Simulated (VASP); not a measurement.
# ScZn (Pm-3m) in VASP: notebook, part 2 of 2

VASP 6.6.1.

### 5 Relaxation of cell and atoms, BLYP+D3(BJ)

This run uses another cell than the first one, of 18.80 Å³/atom.

The input, INCAR:

```
  PREC = Accurate
  ENCUT = 600
  EDIFF = 1E-6
  ISMEAR = -1
  SIGMA = 0.1
  LREAL = F
  LASPH = T
  NELM = 60
  ALGO = Normal
  ISIF = 3
  LWAVE = F
  LCHARG = F
  GGA = B5
  ALDAX = 1.0
  AGGAX = 1.0
  AGGAC = 1.0
  ALDAC = 0.0
  IVDW = 12
  VDW_S6 = 1.0
  VDW_S8 = 2.6996
  VDW_A1 = 0.4298
  VDW_A2 = 4.2359
  IBRION = 2
  NSW = 80
  EDIFFG = -0.01
```

The input, KPOINTS:

```
Automatic mesh
0
Gamma
  9 9 9
```

The input, POSCAR:

```
ScZn
1.0
    3.3500000000      0.0000000000      0.0000000000
    0.0000000000      3.3500000000      0.0000000000
    0.0000000000      0.0000000000      3.3500000000
Sc Zn
1 1
Direct
    0.0000000000      0.0000000000      0.0000000000
    0.5000000000      0.5000000000      0.5000000000
```

Potentials or basis: VASP PAW PBE potentials, release 64 (Sc_sv, Zn).

The run is started by

```
$ cat potpaw_PBE.64/Sc_sv/POTCAR potpaw_PBE.64/Zn/POTCAR > POTCAR
$ mpirun -np 1 vasp_std > vasp.out
```

OUTCAR:

```text
PREC = Accurate
   ENCUT = 600
   EDIFF = 1E-6
   ISMEAR = -1
   LREAL = F
   LASPH = T
   NELM = 60
   ISIF = 3
   GGA = B5
   IVDW = 12
   IBRION = 2
   NSW = 80
   EDIFFG = -0.01
 IVDW          = 12

 ion  position               nearest neighbor table
   1  0.000  0.000  0.000-   2 2.90   2 2.90   2 2.90   2 2.90   2 2.90   2 2.90   2 2.90   2 2.90

   2  0.500  0.500  0.500-   1 2.90   1 2.90   1 2.90   1 2.90   1 2.90   1 2.90   1 2.90   1 2.90

  LATTYP: Found a simple cubic cell.
 ALAT       =     3.3500000000

  Lattice vectors:

 A1 = (   3.3500000000,   0.0000000000,   0.0000000000)
 A2 = (   0.0000000000,   3.3500000000,   0.0000000000)
 A3 = (   0.0000000000,   0.0000000000,   3.3500000000)

Analysis of symmetry for initial positions (statically):
=====================================================================
 Subroutine PRICEL returns:
 Original cell was already a primitive cell.

 Routine SETGRP: Setting up the symmetry group for a
 simple cubic supercell.

 Subroutine GETGRP returns: Found 48 space group operations
 (whereof 48 operations were pure point group operations)
 out of a pool of 48 trial point group operations.

The static configuration has the point symmetry O_h .

Analysis of symmetry for dynamics (positions and initial velocities):
=====================================================================
 Subroutine PRICEL returns:
 Original cell was already a primitive cell.

 Routine SETGRP: Setting up the symmetry group for a
 simple cubic supercell.

 Subroutine GETGRP returns: Found 48 space group operations
 (whereof 48 operations were pure point group operations)
 out of a pool of 48 trial point group operations.

The dynamic configuration has the point symmetry O_h .

 Subroutine INISYM returns: Found 48 space group operations
 (whereof 48 operations are pure point group operations),
 and found     1 'primitive' translations

----------------------------------------------------------------------------------------

                                     Primitive cell

  volume of cell :      37.5954

  direct lattice vectors                    reciprocal lattice vectors
     3.350000000  0.000000000  0.000000000     0.298507463  0.000000000  0.000000000
[... 103 lines left out ...]
   IALGO  =     38    algorithm
   IMIX   =      4    mixing-type and parameters
     AMIX     =   0.40;   BMIX     =  1.00
     AMIX_MAG =   1.60;   BMIX_MAG =  1.00
  volume/ion in A,a.u.               =      18.80       126.85
  Fermi-wavevector in a.u.,A,eV,Ry     =   1.389758  2.626263 26.278678  1.931428
  Thomas-Fermi vector in A             =   2.513758
   LORBIT       =      0    0 simple, 1 ext, 2 COOP (PROOUT), +10 PAW based schemes
   GGA     = B5    functional components
   LHFCALC =     F    Hartree Fock is set to
   AEXX    =    0.0000 exact exchange contribution
   IVDW    =    12    specifies the selected vdW correction
   LEPSILON=     F    determine dielectric tensor
   LRPA    =     F    only Hartree local field effects (RPA)
 conjugate gradient relaxation of ions
 non-spin polarized calculation
  energy-cutoff  :      600.00
  volume of cell :       37.60
 maximum number of plane-waves:      1273
 NGX is ok and might be reduce to    28
   NGX = 13   NGY = 13   NGZ = 13

--------------------------------------- Ionic step        1  -------------------------------------------

 number of electron      22.9999990 magnetization

 Free energy of the ion-electron system (eV)
  ---------------------------------------------------
  ext. energy  EPLUGINS =         0.00000000
  ---------------------------------------------------
  free energy    TOTEN  =        -6.52598338 eV

  energy without entropy =       -6.46097446  energy(sigma->0) =       -6.49347892

 E-fermi :   4.1272     XC(G=0): -10.2654

 val. band max:        4.0846446771   @ k =   0.4444   0.3333   0.0000
 cond. band min:       4.1463870550   @ k =   0.1111   0.0000   0.0000
 fundamental gap:      0.0617423778
 Fermi energy:         4.1271500468

 k-point     1 :       0.0000    0.0000    0.0000
  band No.  band energies     occupation
      1     -45.4498      2.00000
      2     -24.1418      2.00000
      3     -24.1418      2.00000
      4     -24.1418      2.00000
      5      -3.4331      2.00000
      6      -3.2033      2.00000
      7      -3.2033      2.00000
      8      -2.9183      2.00000
      9      -2.9183      2.00000
     10      -2.9183      2.00000
     11       4.2153      0.58574
     12       4.2153      0.58574
     13       6.8758      0.00000
     14       6.8758      0.00000
[... 494 lines left out ...]
--------------------------------------- Ionic step        3  -------------------------------------------

 number of electron      23.0000019 magnetization

 Free energy of the ion-electron system (eV)
  ---------------------------------------------------
  ext. energy  EPLUGINS =         0.00000000
  ---------------------------------------------------
  free energy    TOTEN  =        -6.42253966 eV

  energy without entropy =       -6.35919385  energy(sigma->0) =       -6.39086676

 E-fermi :   4.6023     XC(G=0): -10.6111

 val. band max:        4.5837453490   @ k =   0.4444   0.3333   0.0000
 cond. band min:       4.6171646241   @ k =   0.1111   0.0000   0.0000
 fundamental gap:      0.0334192751
 Fermi energy:         4.6023027177

 k-point     1 :       0.0000    0.0000    0.0000
  band No.  band energies     occupation
      1     -44.7794      2.00000
      2     -23.4634      2.00000
      3     -23.4634      2.00000
      4     -23.4634      2.00000
      5      -3.2594      2.00000
      6      -2.8918      2.00000
      7      -2.8918      2.00000
      8      -2.5467      2.00000
      9      -2.5467      2.00000
     10      -2.5467      2.00000
     11       4.6832      0.61604
     12       4.6832      0.61604
     13       7.6158      0.00000
     14       7.6158      0.00000
[... 448 lines left out ...]
  FREE ENERGIE OF THE ION-ELECTRON SYSTEM (eV)
  ---------------------------------------------------
  free  energy   TOTEN  =        -8.4929942910 eV

  energy  without entropy=       -8.4296484840  energy(sigma->0) =       -8.46132139

 reached required accuracy - stopping structural energy minimisation
```

Run time: 70 s. Hardware: 1 thread of AMD EPYC 7R13, shared host; peak memory 0.16 GiB.

What came out:

* Free energy: -8.4930 eV
* Relaxed volume: 17.45 Å³/atom
* Relaxed cell: a = 3.268 Å, b = 3.268 Å, c = 3.268 Å, α = 90.00°, β = 90.00°, γ = 90.00°
* Space group after relaxing (to 0.1 Å): Pm-3m (No. 221)
* Energy gained by relaxing: 24.3 meV/atom
* Ionic steps: 3
* Pressure after relaxing: 0.0 GPa
* Band gap on the k mesh: zero (an odd number of electrons rules out a gap without spin polarisation)
* Dispersion energy per atom: -1.035 eV

The path:
```tsv
step	energy change (eV)	largest force (eV/Å)	pressure (GPa)	volume (Å³)
1	0.0000	0.0000	-5.44	37.60
2	-0.0448	0.0000	1.64	34.23
3	-0.0486	0.0000	0.03	34.89
```

Final structure:
```xyz
2
Lattice="3.2677 0.0000 0.0000 0.0000 3.2677 0.0000 0.0000 0.0000 3.2677" Properties=species:S:1:pos:R:3 pbc="T T T"
Sc    0.0000    0.0000    0.0000
Zn    1.6339    1.6339    1.6339
```

Levels at points of the mesh, in eV from the Fermi level:
```tsv
k point	band 8	band 9	band 10	band 11	band 12	band 13	band 14	band 15
(0.00, 0.00, 0.00)	-7.15	-7.15	-7.15	0.08	0.08	3.01	3.01	3.01
```

Caveat: the PAW data sets were made with another functional, which shifts forces and pressure a little.

### 6 Summary

```csv
task,level,cell,cutoff (eV),gap on the mesh (eV),pressure (GPa)
single point,BLYP+D3(BJ),"a = 3.265 Å, 2 atoms",520,none,0.3
single point,PBEsol,"a = 3.302 Å, 2 atoms",520,none,0.2
single point,r2SCAN+D4,"a = 3.320 Å, 2 atoms",520,none,0.4
relaxation of cell and atoms,BLYP+D3(BJ),"relaxed from a = 3.350 Å, 2 atoms",600,none,0.0
```

Alike in all rows: potentials or basis VASP PAW PBE potentials, release 64 (Sc_sv, Zn); no spin polarisation; k mesh 9 × 9 × 9; smearing fermi-dirac 0.1 eV.

Caveats: the PAW data sets were made with another functional, which shifts forces and pressure a little.

Absolute energies hang on the potentials; compare differences alone.
